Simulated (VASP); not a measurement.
# NbRu in VASP: further runs

The runs below take NbRu through single point, with r2SCAN.

All numbers are computed with VASP 6.6.1; they aren't measurements. Logs are shortened: lines on timing, memory, paths and dates and some standing lists are left out, and cuts for length are marked.

## Step 1: The cell of the first run

The structure is cubic, space group Pm-3m (No. 221). Conventional cell: a = 3.343 Å, b = 3.343 Å, c = 3.343 Å, α = 90.00°, β = 90.00°, γ = 90.00°. Within 3.8 Å of Nb (site symmetry m-3m) lie 8 Ru at 2.90 Å and 6 Nb at 3.34 Å. Ru (site symmetry m-3m) has 8 Nb at 2.90 Å and 6 Ru at 3.34 Å within 3.8 Å.

## Step 2: Single point, r2SCAN (strain +0.050 along x and y, +0.050 along z)

The input, POSCAR:

```
NbRu
1.0
    3.3432000000      0.0000000000      0.0000000000
    0.0000000000      3.3432000000      0.0000000000
    0.0000000000      0.0000000000      3.3432000000
Nb Ru
1 1
Direct
    0.0000000000      0.0000000000      0.0000000000
    0.5000000000      0.5000000000      0.5000000000
```

The input, INCAR.step1:

```
SYSTEM = NbRu
ALGO = Normal
EDIFF = 1E-4
ENCUT = 520
GGA = PE
ISMEAR = 0
LASPH = .True.
LCHARG = .False.
LREAL = .False.
LWAVE = .True.
NBANDS = 20
NELM = 100
PREC = Accurate
SIGMA = 0.15
```

The input, INCAR.step2:

```
SYSTEM = NbRu
ALGO = Normal
EDIFF = 1E-6
ENCUT = 520
ISIF = 2
ISMEAR = 0
ISTART = 1
LASPH = .True.
LCHARG = .True.
LELF = .True.
LMIXTAU = .True.
LREAL = .False.
LVHAR = .True.
LWAVE = .False.
METAGGA = R2SCAN
NBANDS = 20
NELM = 100
PREC = Accurate
SIGMA = 0.15
```

The input, KPOINTS:

```
k-points
0
Gamma
  16 16 16
  0 0 0
```

Potentials or basis: VASP PAW PBE potentials, release 64 (Nb_sv, Ru_pv).

The run is started by

```
$ cat potpaw_PBE.64/Nb_sv/POTCAR potpaw_PBE.64/Ru_pv/POTCAR > POTCAR
$ cp INCAR.step1 INCAR
$ mpirun -np 1 vasp_std > vasp.out
$ cp INCAR.step2 INCAR
$ mpirun -np 1 vasp_std > vasp.out
```

OUTCAR:

```text
SYSTEM = NbRu
   EDIFF = 1E-6
   ENCUT = 520
   ISIF = 2
   ISMEAR = 0
   ISTART = 1
   LASPH = .True.
   LREAL = .False.
   METAGGA = R2SCAN
   NELM = 100
   PREC = Accurate

 ion  position               nearest neighbor table
   1  0.000  0.000  0.000-   2 2.90   2 2.90   2 2.90   2 2.90   2 2.90   2 2.90   2 2.90   2 2.90

   2  0.500  0.500  0.500-   1 2.90   1 2.90   1 2.90   1 2.90   1 2.90   1 2.90   1 2.90   1 2.90

  LATTYP: Found a simple cubic cell.
 ALAT       =     3.3432000000

  Lattice vectors:

 A1 = (   3.3432000000,   0.0000000000,   0.0000000000)
 A2 = (   0.0000000000,   3.3432000000,   0.0000000000)
 A3 = (   0.0000000000,   0.0000000000,   3.3432000000)

Analysis of symmetry for initial positions (statically):
=====================================================================
 Subroutine PRICEL returns:
 Original cell was already a primitive cell.

 Routine SETGRP: Setting up the symmetry group for a
 simple cubic supercell.

 Subroutine GETGRP returns: Found 48 space group operations
 (whereof 48 operations were pure point group operations)
 out of a pool of 48 trial point group operations.

The static configuration has the point symmetry O_h .

Analysis of symmetry for dynamics (positions and initial velocities):
=====================================================================
 Subroutine PRICEL returns:
 Original cell was already a primitive cell.

 Routine SETGRP: Setting up the symmetry group for a
 simple cubic supercell.

 Subroutine GETGRP returns: Found 48 space group operations
 (whereof 48 operations were pure point group operations)
 out of a pool of 48 trial point group operations.

The dynamic configuration has the point symmetry O_h .

 Subroutine INISYM returns: Found 48 space group operations
 (whereof 48 operations are pure point group operations),
 and found     1 'primitive' translations

----------------------------------------------------------------------------------------

                                     Primitive cell

  volume of cell :      37.3669

  direct lattice vectors                    reciprocal lattice vectors
     3.343200000  0.000000000  0.000000000     0.299114621  0.000000000  0.000000000
     0.000000000  3.343200000  0.000000000     0.000000000  0.299114621  0.000000000
     0.000000000  0.000000000  3.343200000     0.000000000  0.000000000  0.299114621

  length of vectors
     3.343200000  3.343200000  3.343200000     0.299114621  0.299114621  0.299114621

  position of ions in fractional coordinates (direct lattice)
     0.000000000  0.000000000  0.000000000
     0.500000000  0.500000000  0.500000000

  ion indices of the primitive-cell ions
   primitive index   ion index
                 1           1
                 2           2

----------------------------------------------------------------------------------------

 KPOINTS: k-points

Automatic generation of k-mesh.
 Grid dimensions read from file:
 generate k-points for:   16   16   16

 Generating k-lattice:

  Cartesian coordinates                     Fractional coordinates (reciprocal lattice)
     0.018694664  0.000000000  0.000000000     0.062500000  0.000000000  0.000000000
     0.000000000  0.018694664  0.000000000     0.000000000  0.062500000  0.000000000
     0.000000000  0.000000000  0.018694664     0.000000000  0.000000000  0.062500000

  Length of vectors
     0.018694664  0.018694664  0.018694664

  Shift w.r.t. Gamma in fractional coordinates (k-lattice)
     0.000000000  0.000000000  0.000000000

 Subroutine IBZKPT returns following result:
 ===========================================

 Found    165 irreducible k-points:

 Following reciprocal coordinates:
            Coordinates               Weight
  0.000000  0.000000  0.000000      1.000000
  0.062500  0.000000  0.000000      6.000000
  0.125000  0.000000  0.000000      6.000000
  0.187500  0.000000  0.000000      6.000000
  0.250000  0.000000  0.000000      6.000000
  0.312500  0.000000  0.000000      6.000000
[... 16 lines left out ...]
[... 49 lines left out ...]
     19      17.8623      0.00000
     20      17.8623      0.00000

 k-point     2 :       0.0625    0.0000    0.0000
  band No.  band energies     occupation
      1     -47.6506      2.00000
      2     -34.1501      2.00000
      3     -34.1477      2.00000
      4     -34.1477      2.00000
      5     -22.8043      2.00000
      6     -22.7948      2.00000
[... 12 lines left out ...]
     19      17.5919      0.00000
     20      18.1284      0.00000

 k-point     3 :       0.1250    0.0000    0.0000
  band No.  band energies     occupation
      1     -47.6489      2.00000
      2     -34.1562      2.00000
      3     -34.1469      2.00000
      4     -34.1469      2.00000
      5     -22.8305      2.00000
      6     -22.7939      2.00000
[... 12 lines left out ...]
     19      16.8980      0.00000
     20      18.6815      0.00000

 k-point     4 :       0.1875    0.0000    0.0000
  band No.  band energies     occupation
      1     -47.6465      2.00000
      2     -34.1652      2.00000
      3     -34.1456      2.00000
      4     -34.1456      2.00000
      5     -22.8695      2.00000
      6     -22.7926      2.00000
[... 12 lines left out ...]
     19      16.0035      0.00000
     20      18.6794      0.00000

 k-point     5 :       0.2500    0.0000    0.0000
  band No.  band energies     occupation
      1     -47.6435      2.00000
      2     -34.1758      2.00000
      3     -34.1441      2.00000
      4     -34.1441      2.00000
      5     -22.9152      2.00000
      6     -22.7911      2.00000
[... 12 lines left out ...]
     19      15.1000      0.00000
     20      18.6780      0.00000
[... 353 lines left out ...]
      6     -22.8206      2.00000
[... 12 lines left out ...]
     19      14.7947      0.00000
     20      18.6943      0.00000

 k-point    22 :       0.3750    0.1250    0.0000
  band No.  band energies     occupation
      1     -47.6356      2.00000
      2     -34.1957      2.00000
      3     -34.1509      2.00000
      4     -34.1404      2.00000
      5     -22.9927      2.00000
      6     -22.8185      2.00000
[... 12 lines left out ...]
     19      14.1184      0.00000
     20      18.6780      0.00000

 k-point    23 :       0.4375    0.1250    0.0000
  band No.  band energies     occupation
      1     -47.6339      2.00000
      2     -34.2019      2.00000
      3     -34.1502      2.00000
      4     -34.1396      2.00000
      5     -23.0174      2.00000
      6     -22.8171      2.00000
[... 12 lines left out ...]
     19      13.7402      0.00000
     20      18.6779      0.00000

 k-point    24 :       0.5000    0.1250    0.0000
  band No.  band energies     occupation
      1     -47.6333      2.00000
      2     -34.2040      2.00000
      3     -34.1500      2.00000
      4     -34.1393      2.00000
      5     -23.0260      2.00000
      6     -22.8166      2.00000
[... 12 lines left out ...]
     19      13.6292      0.00000
     20      18.6779      0.00000

 [... further k-points ...]

------------------------ aborting loop because EDIFF is reached ----------------------------------------

  FORCE on cell =-STRESS in cart. coord.  units (eV):
  Direction    XX          YY          ZZ          XY          YZ          ZX
  --------------------------------------------------------------------------------------
  -------------------------------------------------------------------------------------
  Total       -6.7477201     -6.7477201     -6.7477201     -0.0000000      0.0000000     -0.0000000
  in kB     -289.3214076   -289.3214076   -289.3214076     -0.0000000      0.0000000     -0.0000000
  external PRESSURE =    -289.3214076 kB  Pullay stress =       0.0000000 kB

 VOLUME and BASIS-vectors are now :
 -----------------------------------------------------------------------------
  energy-cutoff  :      520.00
  volume of cell :       37.37
      direct lattice vectors                 reciprocal lattice vectors
     3.343200000  0.000000000  0.000000000     0.299114621  0.000000000  0.000000000
     0.000000000  3.343200000  0.000000000     0.000000000  0.299114621  0.000000000
     0.000000000  0.000000000  3.343200000     0.000000000  0.000000000  0.299114621

 POSITION                                       TOTAL-FORCE (eV/Angst)
 -----------------------------------------------------------------------------------
      0.00000      0.00000      0.00000         0.000000      0.000000      0.000000
      1.67160      1.67160      1.67160         0.000000      0.000000      0.000000
 -----------------------------------------------------------------------------------
    total drift:                                0.000000      0.000000      0.000000

  FREE ENERGIE OF THE ION-ELECTRON SYSTEM (eV)
  ---------------------------------------------------
  free  energy   TOTEN  =       -50.0974758132 eV

  energy  without entropy=      -50.0505401371  energy(sigma->0) =      -50.07400798
```

It took 5.9 min on 1 thread of AMD EPYC 7R13 (Zen 3), shared host; peak memory 0.23 GiB.

Results:

```
Free energy            : -50.0975 eV
Pressure               : -28.9 GPa
Band gap on the k mesh : zero (an odd number of electrons rules out a gap without spin polarisation)
```

Levels at points of the mesh, in eV from the Fermi level:
```csv
k point,band 9,band 10,band 11,band 12,band 13,band 14,band 15,band 16,band 17,band 18
"(0.00, 0.00, 0.00)",-4.81,-4.81,-2.03,-2.03,-2.03,0.77,0.77,2.78,2.78,2.78
"(0.50, 0.00, 0.00)",-3.94,-3.07,-2.03,-2.03,-1.84,-1.22,-0.18,-0.18,0.73,1.49
"(0.50, 0.50, 0.00)",-4.95,-3.41,-3.41,-0.21,0.06,0.63,0.63,1.12,2.74,3.04
"(0.50, 0.50, 0.50)",-3.24,-3.24,-2.55,-2.55,-2.55,-0.15,-0.15,2.84,2.84,6.40
```

Caveat: the cell differs from its parent crystal (strain +0.050 along x and y, +0.050 along z); the cell stands under tension; the PAW data sets were made with another functional, which shifts forces and pressure a little.

## Step 3: Single point, r2SCAN (strain -0.050 along x and y, -0.025 along z)

The input, POSCAR:

```
NbRu
1.0
    3.0248000000      0.0000000000      0.0000000000
    0.0000000000      3.0248000000      0.0000000000
    0.0000000000      0.0000000000      3.1044000000
Nb Ru
1 1
Direct
    0.0000000000      0.0000000000      0.0000000000
    0.5000000000      0.5000000000      0.5000000000
```

The input, INCAR.step1:

```
PREC = Accurate ; ENCUT = 520
ISMEAR = 0 ; SIGMA = 0.15
LREAL = F ; LASPH = T
NELM = 80 ; NBANDS = 20
GGA = PE ; ALGO = Normal
EDIFF = 1E-4 ; LWAVE = T
LCHARG = F
```

The input, INCAR.step2:

```
PREC = Accurate ; ENCUT = 520
EDIFF = 1E-6 ; ISMEAR = 0
SIGMA = 0.15 ; LREAL = F
LASPH = T ; NELM = 80
ALGO = Normal ; ISIF = 2
LWAVE = F ; LCHARG = F
METAGGA = R2SCAN ; LMIXTAU = T
NBANDS = 20 ; ISTART = 1
```

The input, KPOINTS:

```
Automatic mesh
0
Gamma
  16 16 16
```

Potentials or basis: VASP PAW PBE potentials, release 64 (Nb_sv, Ru_pv).

The run is started by

```
$ cat potpaw_PBE.64/Nb_sv/POTCAR potpaw_PBE.64/Ru_pv/POTCAR > POTCAR
$ cp INCAR.step1 INCAR
$ mpirun -np 1 vasp_std > vasp.out
$ cp INCAR.step2 INCAR
$ mpirun -np 1 vasp_std > vasp.out
```

Run time: 8.2 min. Hardware: 1 thread of AMD EPYC 7R13 (Zen 3), shared host; peak memory 0.31 GiB.

It converged, with:

- Free energy: -50.4151 eV
- Pressure: 32.9 GPa
- Band gap on the k mesh: zero (an odd number of electrons rules out a gap without spin polarisation)

Stress tensor (GPa, compression positive):
```
31.27  0.00  0.00
 0.00 31.27  0.00
 0.00  0.00 36.13
```

Levels at points of the mesh, in eV from the Fermi level:
```tsv
k point	band 11	band 12	band 13	band 14	band 15	band 16
(0.00, 0.00, 0.00)	-2.94	-2.94	-2.67	0.79	1.22	4.12
(0.50, 0.00, 0.00)	-2.98	-2.90	-2.74	-1.73	-0.59	-0.26
(0.50, 0.50, 0.00)	-5.12	-0.10	0.49	1.52	1.52	1.92
(0.00, 0.00, 0.50)	-3.13	-2.66	-2.66	-1.61	-0.19	-0.19
(0.50, 0.00, 0.50)	-4.78	-0.36	0.20	1.25	1.32	1.42
(0.50, 0.50, 0.50)	-3.59	-3.41	-3.41	-0.20	-0.01	4.01
```

Caveat: the cell differs from its parent crystal (strain -0.050 along x and y, -0.025 along z); the cell stands under pressure; the PAW data sets were made with another functional, which shifts forces and pressure a little.

## Step 4: Single point, r2SCAN (strain +0.000 along x and y, -0.050 along z)

The input, POSCAR:

```
NbRu
1.0
    3.1840000000      0.0000000000      0.0000000000
    0.0000000000      3.1840000000      0.0000000000
    0.0000000000      0.0000000000      3.0248000000
Nb Ru
1 1
Direct
    0.0000000000      0.0000000000      0.0000000000
    0.5000000000      0.5000000000      0.5000000000
```

The input, INCAR.step1:

```
SYSTEM = NbRu
ALGO     = Normal         ! electronic algorithm
EDIFF    = 1E-4           ! SCF threshold, eV
ENCUT    = 520            ! plane-wave cutoff, eV
GGA      = PE             ! functional
ISMEAR   = 0              ! smearing method
LASPH    = .True.         ! aspherical terms in the spheres
LCHARG   = .False.        ! write CHGCAR
LREAL    = .False.        ! projectors in reciprocal space
LWAVE    = .True.         ! write WAVECAR
NBANDS   = 20             ! bands
NELM     = 80             ! most SCF steps
PREC     = Accurate       ! precision mode
SIGMA    = 0.15           ! smearing width, eV
```

The input, INCAR.step2:

```
SYSTEM = NbRu
ALGO     = Normal         ! electronic algorithm
EDIFF    = 1E-6           ! SCF threshold, eV
ENCUT    = 520            ! plane-wave cutoff, eV
ISIF     = 2              ! what is computed and relaxed
ISMEAR   = 0              ! smearing method
ISTART   = 1            
LASPH    = .True.         ! aspherical terms in the spheres
LCHARG   = .False.        ! write CHGCAR
LMIXTAU  = .True.       
LREAL    = .False.        ! projectors in reciprocal space
LWAVE    = .False.        ! write WAVECAR
METAGGA  = R2SCAN         ! meta-GGA
NBANDS   = 20             ! bands
NELM     = 80             ! most SCF steps
PREC     = Accurate       ! precision mode
SIGMA    = 0.15           ! smearing width, eV
```

The input, KPOINTS:

```
k-points
0
Gamma
  16 16 16
  0 0 0
```

The run is started by

```
$ cat potpaw_PBE.64/Nb_sv/POTCAR potpaw_PBE.64/Ru_pv/POTCAR > POTCAR
$ cp INCAR.step1 INCAR
$ mpirun -np 1 vasp_std > vasp.out
$ cp INCAR.step2 INCAR
$ mpirun -np 1 vasp_std > vasp.out
```

Run time: 18 min. Hardware: 1 thread of Oxide Virtual Turin-like, shared host; peak memory 0.32 GiB.

Results (log left out):

```
Free energy            : -50.6952 eV
Pressure               : 7.8 GPa
Band gap on the k mesh : zero (an odd number of electrons rules out a gap without spin polarisation)
```

Stress tensor (GPa, compression positive):
```
8.11 0.00 0.00
0.00 8.11 0.00
0.00 0.00 7.07
```

Levels at points of the mesh, in eV from the Fermi level:
```csv
k point,band 10,band 11,band 12,band 13,band 14,band 15,band 16,band 17
"(0.00, 0.00, 0.00)",-6.24,-2.88,-2.33,-2.33,0.59,1.37,3.77,3.77
"(0.50, 0.00, 0.00)",-4.18,-2.70,-2.56,-2.22,-1.37,-0.39,0.23,0.95
"(0.50, 0.50, 0.00)",-3.94,-3.94,-0.35,-0.22,0.84,0.84,0.92,3.37
"(0.00, 0.00, 0.50)",-4.03,-2.66,-2.66,-2.38,-1.63,-0.53,-0.53,1.71
"(0.50, 0.00, 0.50)",-4.57,-4.56,-0.24,0.66,1.24,1.33,1.74,3.83
"(0.50, 0.50, 0.50)",-3.66,-3.27,-3.27,-2.93,-0.22,0.10,3.60,3.98
```

Caveat: the cell differs from its parent crystal (strain +0.000 along x and y, -0.050 along z); the cell stands under pressure; the PAW data sets were made with another functional, which shifts forces and pressure a little.

## Step 5: Single point, r2SCAN (strain -0.025 along x and y, +0.000 along z)

The input, POSCAR:

```
NbRu
1.0
    3.1044000000      0.0000000000      0.0000000000
    0.0000000000      3.1044000000      0.0000000000
    0.0000000000      0.0000000000      3.1840000000
Nb Ru
1 1
Direct
    0.0000000000      0.0000000000      0.0000000000
    0.5000000000      0.5000000000      0.5000000000
```

The input, INCAR.step1:

```
PREC = Accurate
ENCUT = 520
ISMEAR = 0
SIGMA = 0.15
LREAL = F
LASPH = T
NELM = 60
NBANDS = 20
GGA = PE
ALGO = Normal
EDIFF = 1E-4
LWAVE = T
LCHARG = F
```

The input, INCAR.step2:

```
PREC = Accurate
ENCUT = 520
EDIFF = 1E-6
ISMEAR = 0
SIGMA = 0.15
LREAL = F
LASPH = T
NELM = 60
ALGO = Normal
ISIF = 2
LWAVE = F
LCHARG = F
METAGGA = R2SCAN
LMIXTAU = T
NBANDS = 20
ISTART = 1
```

The input, KPOINTS:

```
regular mesh
0
Gamma
  16 16 16
```

The run is started by

```
$ cat potpaw_PBE.64/Nb_sv/POTCAR potpaw_PBE.64/Ru_pv/POTCAR > POTCAR
$ cp INCAR.step1 INCAR
$ mpirun -np 1 vasp_std > vasp.out
$ cp INCAR.step2 INCAR
$ mpirun -np 1 vasp_std > vasp.out
```

It took 16 min on 1 thread of Oxide Virtual Turin-like, shared host; peak memory 0.32 GiB.

The run converged. Its results:

| Quantity | Value |
| --- | --- |
| Free energy | -50.6925 eV |
| Pressure | 7.5 GPa |
| Band gap on the k mesh | zero (an odd number of electrons rules out a gap without spin polarisation) |

Stress tensor (GPa, compression positive):
```
 6.01  0.00  0.00
 0.00  6.01  0.00
 0.00  0.00 10.59
```

Levels at points of the mesh, in eV from the Fermi level:
```tsv
k point	band 11	band 12	band 13	band 14	band 15	band 16
(0.00, 0.00, 0.00)	-2.67	-2.67	-2.44	0.75	1.13	3.70
(0.50, 0.00, 0.00)	-2.66	-2.59	-2.53	-1.57	-0.50	-0.20
(0.50, 0.50, 0.00)	-4.62	-0.12	0.40	1.21	1.21	1.74
(0.00, 0.00, 0.50)	-2.73	-2.46	-2.46	-1.48	-0.14	-0.14
(0.50, 0.00, 0.50)	-4.32	-0.34	0.14	0.97	1.03	1.30
(0.50, 0.50, 0.50)	-3.30	-3.15	-3.15	-0.21	-0.05	3.64
```

Caveat: the cell differs from its parent crystal (strain -0.025 along x and y, +0.000 along z); the cell stands under pressure; the PAW data sets were made with another functional, which shifts forces and pressure a little.

## Step 6: Overview

```csv
cell,gap on the mesh (eV),pressure (GPa)
"a = 3.343 Å, 2 atoms",none,-28.9
"a = 3.025, b = 3.025, c = 3.104 Å, 2 atoms",none,32.9
"a = 3.184, b = 3.184, c = 3.025 Å, 2 atoms",none,7.8
"a = 3.104, b = 3.104, c = 3.184 Å, 2 atoms",none,7.5
```

Alike in all rows: task single point; level r2SCAN; potentials or basis VASP PAW PBE potentials, release 64 (Nb_sv, Ru_pv); no spin polarisation; k mesh 16 × 16 × 16; cutoff (eV) 520; smearing gaussian 0.15 eV.

Caveats: the PAW data sets were made with another functional, which shifts forces and pressure a little; the cell stands under pressure (at least some runs); the cell stands under tension (at least some runs).

Total energies depend on the potentials used, so only differences within one code and one set of settings carry meaning.
